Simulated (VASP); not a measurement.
# ScCo3C (Pm-3m) in VASP: further runs, part 2 of 2

VASP 6.6.1. The steps go on from the part before.

### Step 3. Single point, PBEsol, collinear spin, ferromagnetic start

INCAR reads:

```
SYSTEM = ScCo3C
PREC = Accurate ; ENCUT = 400
EDIFF = 1E-6 ; ISMEAR = 0
SIGMA = 0.05 ; LREAL = .FALSE.
LASPH = .TRUE. ; NELM = 100
ALGO = Normal ; ISIF = 2
LWAVE = .FALSE. ; LCHARG = .FALSE.
ISPIN = 2 ; MAGMOM = 2 2 2 0 0
LORBIT = 11 ; LMAXMIX = 4
GGA = PS ; ADDGRID = .FALSE.
```

KPOINTS reads:

```
Automatic mesh
0
G
  5 5 5
  0 0 0
```

POSCAR reads:

```
ScCo3C
1.0
    3.7809382600      0.0000000000      0.0000000000
    0.0000000000      3.7809382600      0.0000000000
    0.0000000000      0.0000000000      3.7809382600
Co Sc C
3 1 1
Direct
    0.5274780000      0.4980660000     -0.0145370000
    0.4915460000      0.0031040000      0.5031230000
   -0.0034020000      0.5085580000      0.4913640000
    0.0037330000     -0.0242050000      0.0223390000
    0.5293360000      0.4993610000      0.5053890000
```

Potentials or basis: VASP PAW PBE potentials, release 64 (Co, Sc_sv, C).

On the command line:

```sh
$ cat potpaw_PBE.64/Co/POTCAR potpaw_PBE.64/Sc_sv/POTCAR potpaw_PBE.64/C/POTCAR > POTCAR
$ mpirun -np 1 vasp_std > vasp.out
```

Run time: 80 s. Hardware: 1 thread of Intel Xeon 6975P-C (Granite Rapids), shared host; peak memory 0.24 GiB.

The run converged, but some of its settings lie outside the range that counts as converged, so its numbers aren't taken as properties of the crystal.

Results:

```
Free energy                                           : -41.0131 eV
Largest force                                         : 2.104 eV/Å
Band gap on the k mesh                                : none (metal or under the smearing width)
Net moment                                            : 0.00 μB per cell
Valence electrons inside the program's atomic spheres : Co 8.57, 8.55, 8.61; Sc 9.66; C 2.43
```

Caveat: the starting moments collapsed, and a magnetic state may lie lower; the PAW data sets were made with another functional, which shifts forces and pressure a little.

### Step 4. Single point, PBEsol, collinear spin, ferromagnetic start

INCAR: that of step 3 with these lines changed.

```diff
@@ -1,3 +1,3 @@
 SYSTEM = ScCo3C
-PREC = Accurate ; ENCUT = 400
+PREC = Accurate ; ENCUT = 450
 EDIFF = 1E-6 ; ISMEAR = 0
```

KPOINTS is that of step 3.

POSCAR reads:

```
ScCo3C
1.0
    3.7809382600      0.0000000000      0.0000000000
    0.0000000000      3.7809382600      0.0000000000
    0.0000000000      0.0000000000      3.7809382600
Co Sc C
3 1 1
Direct
    0.5000000000      0.5000000000      0.0000000000
    0.5000000000      0.0000000000      0.5000000000
    0.0000000000      0.5000000000      0.5000000000
    0.0000000000      0.0000000000      0.0000000000
    0.5000000000      0.5000000000      0.5000000000
```

On the command line:

```sh
$ cat potpaw_PBE.64/Co/POTCAR potpaw_PBE.64/Sc_sv/POTCAR potpaw_PBE.64/C/POTCAR > POTCAR
$ mpirun -np 1 vasp_std > vasp.out
```

Wall time 18 s (1 thread of Intel Xeon 6975P-C (Granite Rapids), shared host); peak memory 0.18 GiB.

The run converged, but some of its settings lie outside the range that counts as converged, so its numbers aren't taken as properties of the crystal.

Results:

| Quantity | Value |
| --- | --- |
| Free energy | -41.2852 eV |
| Band gap on the k mesh | none (metal or under the smearing width) |
| Net moment | 0.00 μB per cell |
| Valence electrons inside the program's atomic spheres | Co 8.56; Sc 9.63; C 2.42 |

Caveat: the starting moments collapsed, and a magnetic state may lie lower; the PAW data sets were made with another functional, which shifts forces and pressure a little.

### Step 5. Single point, PBEsol, collinear spin, ferromagnetic start

INCAR is that of step 4.

KPOINTS is that of step 4.

POSCAR reads:

```
ScCo3C
1.0
    3.7809382600      0.0000000000      0.0000000000
    0.0000000000      3.7809382600      0.0000000000
    0.0000000000      0.0000000000      3.7809382600
Co Sc C
3 1 1
Direct
    0.5274780000      0.4980660000     -0.0145370000
    0.4915460000      0.0031040000      0.5031230000
   -0.0034020000      0.5085580000      0.4913640000
    0.0037330000     -0.0242050000      0.0223390000
    0.5293360000      0.4993610000      0.5053890000
```

On the command line:

```sh
$ cat potpaw_PBE.64/Co/POTCAR potpaw_PBE.64/Sc_sv/POTCAR potpaw_PBE.64/C/POTCAR > POTCAR
$ mpirun -np 1 vasp_std > vasp.out
```

Wall time 86 s (1 thread of Intel Xeon 6975P-C (Granite Rapids), shared host); peak memory 0.25 GiB.

The run converged, but some of its settings lie outside the range that counts as converged, so its numbers aren't taken as properties of the crystal.

What came out:

```yaml
Free_energy: -41.0038 eV
Largest_force: 2.104 eV/Å
Band_gap_on_the_k_mesh: none (metal or under the smearing width)
Net_moment: 0.00 μB per cell
Valence_electrons_inside_the_program's_atomic_spheres: Co 8.58, 8.55, 8.61; Sc 9.66; C 2.43
```

Caveat: the starting moments collapsed, and a magnetic state may lie lower; the PAW data sets were made with another functional, which shifts forces and pressure a little.

### Step 6. Single point, PBEsol, collinear spin, ferromagnetic start

INCAR: that of step 5 with these lines changed.

```diff
@@ -2,3 +2,3 @@
 PREC = Accurate ; ENCUT = 450
-EDIFF = 1E-6 ; ISMEAR = 0
+EDIFF = 1E-6 ; ISMEAR = -5
 SIGMA = 0.05 ; LREAL = .FALSE.
```

KPOINTS is that of step 5.

POSCAR reads:

```
ScCo3C
1.0
    3.7809382600      0.0000000000      0.0000000000
    0.0000000000      3.7809382600      0.0000000000
    0.0000000000      0.0000000000      3.7809382600
Co Sc C
3 1 1
Direct
    0.5000000000      0.5000000000      0.0000000000
    0.5000000000      0.0000000000      0.5000000000
    0.0000000000      0.5000000000      0.5000000000
    0.0000000000      0.0000000000      0.0000000000
    0.5000000000      0.5000000000      0.5000000000
```

Potentials or basis: VASP PAW PBE potentials, release 64 (Co, Sc_sv, C).

On the command line:

```sh
$ cat potpaw_PBE.64/Co/POTCAR potpaw_PBE.64/Sc_sv/POTCAR potpaw_PBE.64/C/POTCAR > POTCAR
$ mpirun -np 1 vasp_std > vasp.out
```

OUTCAR:

```text
SYSTEM = ScCo3C
   PREC = Accurate
   ENCUT = 450
   EDIFF = 1E-6
   ISMEAR = -5
   LREAL = .FALSE.
   LASPH = .TRUE.
   NELM = 100
   ISIF = 2
   ISPIN = 2
   LORBIT = 11
   GGA = PS

 Found     10 irreducible k-points:

 Following reciprocal coordinates:
            Coordinates               Weight
  0.000000  0.000000  0.000000      1.000000
  0.200000  0.000000  0.000000      6.000000
  0.400000  0.000000  0.000000      6.000000
  0.200000  0.200000  0.000000     12.000000
  0.400000  0.200000  0.000000     24.000000
  0.400000  0.400000  0.000000     12.000000
[... 475 lines left out ...]

 POSITION                                       TOTAL-FORCE (eV/Angst)
 -----------------------------------------------------------------------------------
      1.89047      1.89047      0.00000         0.000000      0.000000      0.000000
      1.89047      0.00000      1.89047         0.000000      0.000000      0.000000
      0.00000      1.89047      1.89047         0.000000      0.000000      0.000000
      0.00000      0.00000      0.00000         0.000000      0.000000      0.000000
      1.89047      1.89047      1.89047         0.000000      0.000000      0.000000
 -----------------------------------------------------------------------------------
    total drift:                                0.000000      0.000000      0.000000

  FREE ENERGIE OF THE ION-ELECTRON SYSTEM (eV)
  ---------------------------------------------------
  free  energy   TOTEN  =       -41.2845164365 eV

  energy  without entropy=      -41.2845164365  energy(sigma->0) =      -41.28451644

 total charge

# of ion       s       p       d       tot
------------------------------------------
    1        0.467   0.591   7.498   8.556
    2        0.467   0.591   7.498   8.556
    3        0.467   0.591   7.498   8.556
    4        2.276   6.214   1.140   9.630
    5        0.880   1.534   0.000   2.415
--------------------------------------------------
tot          4.558   9.522  23.633  37.713

 magnetization (x)

# of ion       s       p       d       tot
------------------------------------------
    1       -0.000  -0.000   0.000   0.000
    2       -0.000  -0.000   0.000   0.000
    3       -0.000  -0.000   0.000   0.000
    4       -0.000  -0.000  -0.000  -0.000
    5       -0.000  -0.000   0.000  -0.000
--------------------------------------------------
tot         -0.000  -0.000   0.000   0.000
```

Run time: 22 s. Hardware: 1 thread of Intel Xeon 6975P-C (Granite Rapids), shared host; peak memory 0.18 GiB.

The run converged, but some of its settings lie outside the range that counts as converged, so its numbers aren't taken as properties of the crystal.

Results:

* Free energy: -41.2845 eV
* Band gap on the k mesh: none (metal or under the smearing width)
* Net moment: 0.00 μB per cell
* Valence electrons inside the program's atomic spheres: Co 8.56; Sc 9.63; C 2.42

Caveat: the starting moments collapsed, and a magnetic state may lie lower; the PAW data sets were made with another functional, which shifts forces and pressure a little; tetrahedron occupations give inexact forces and stress in metals.
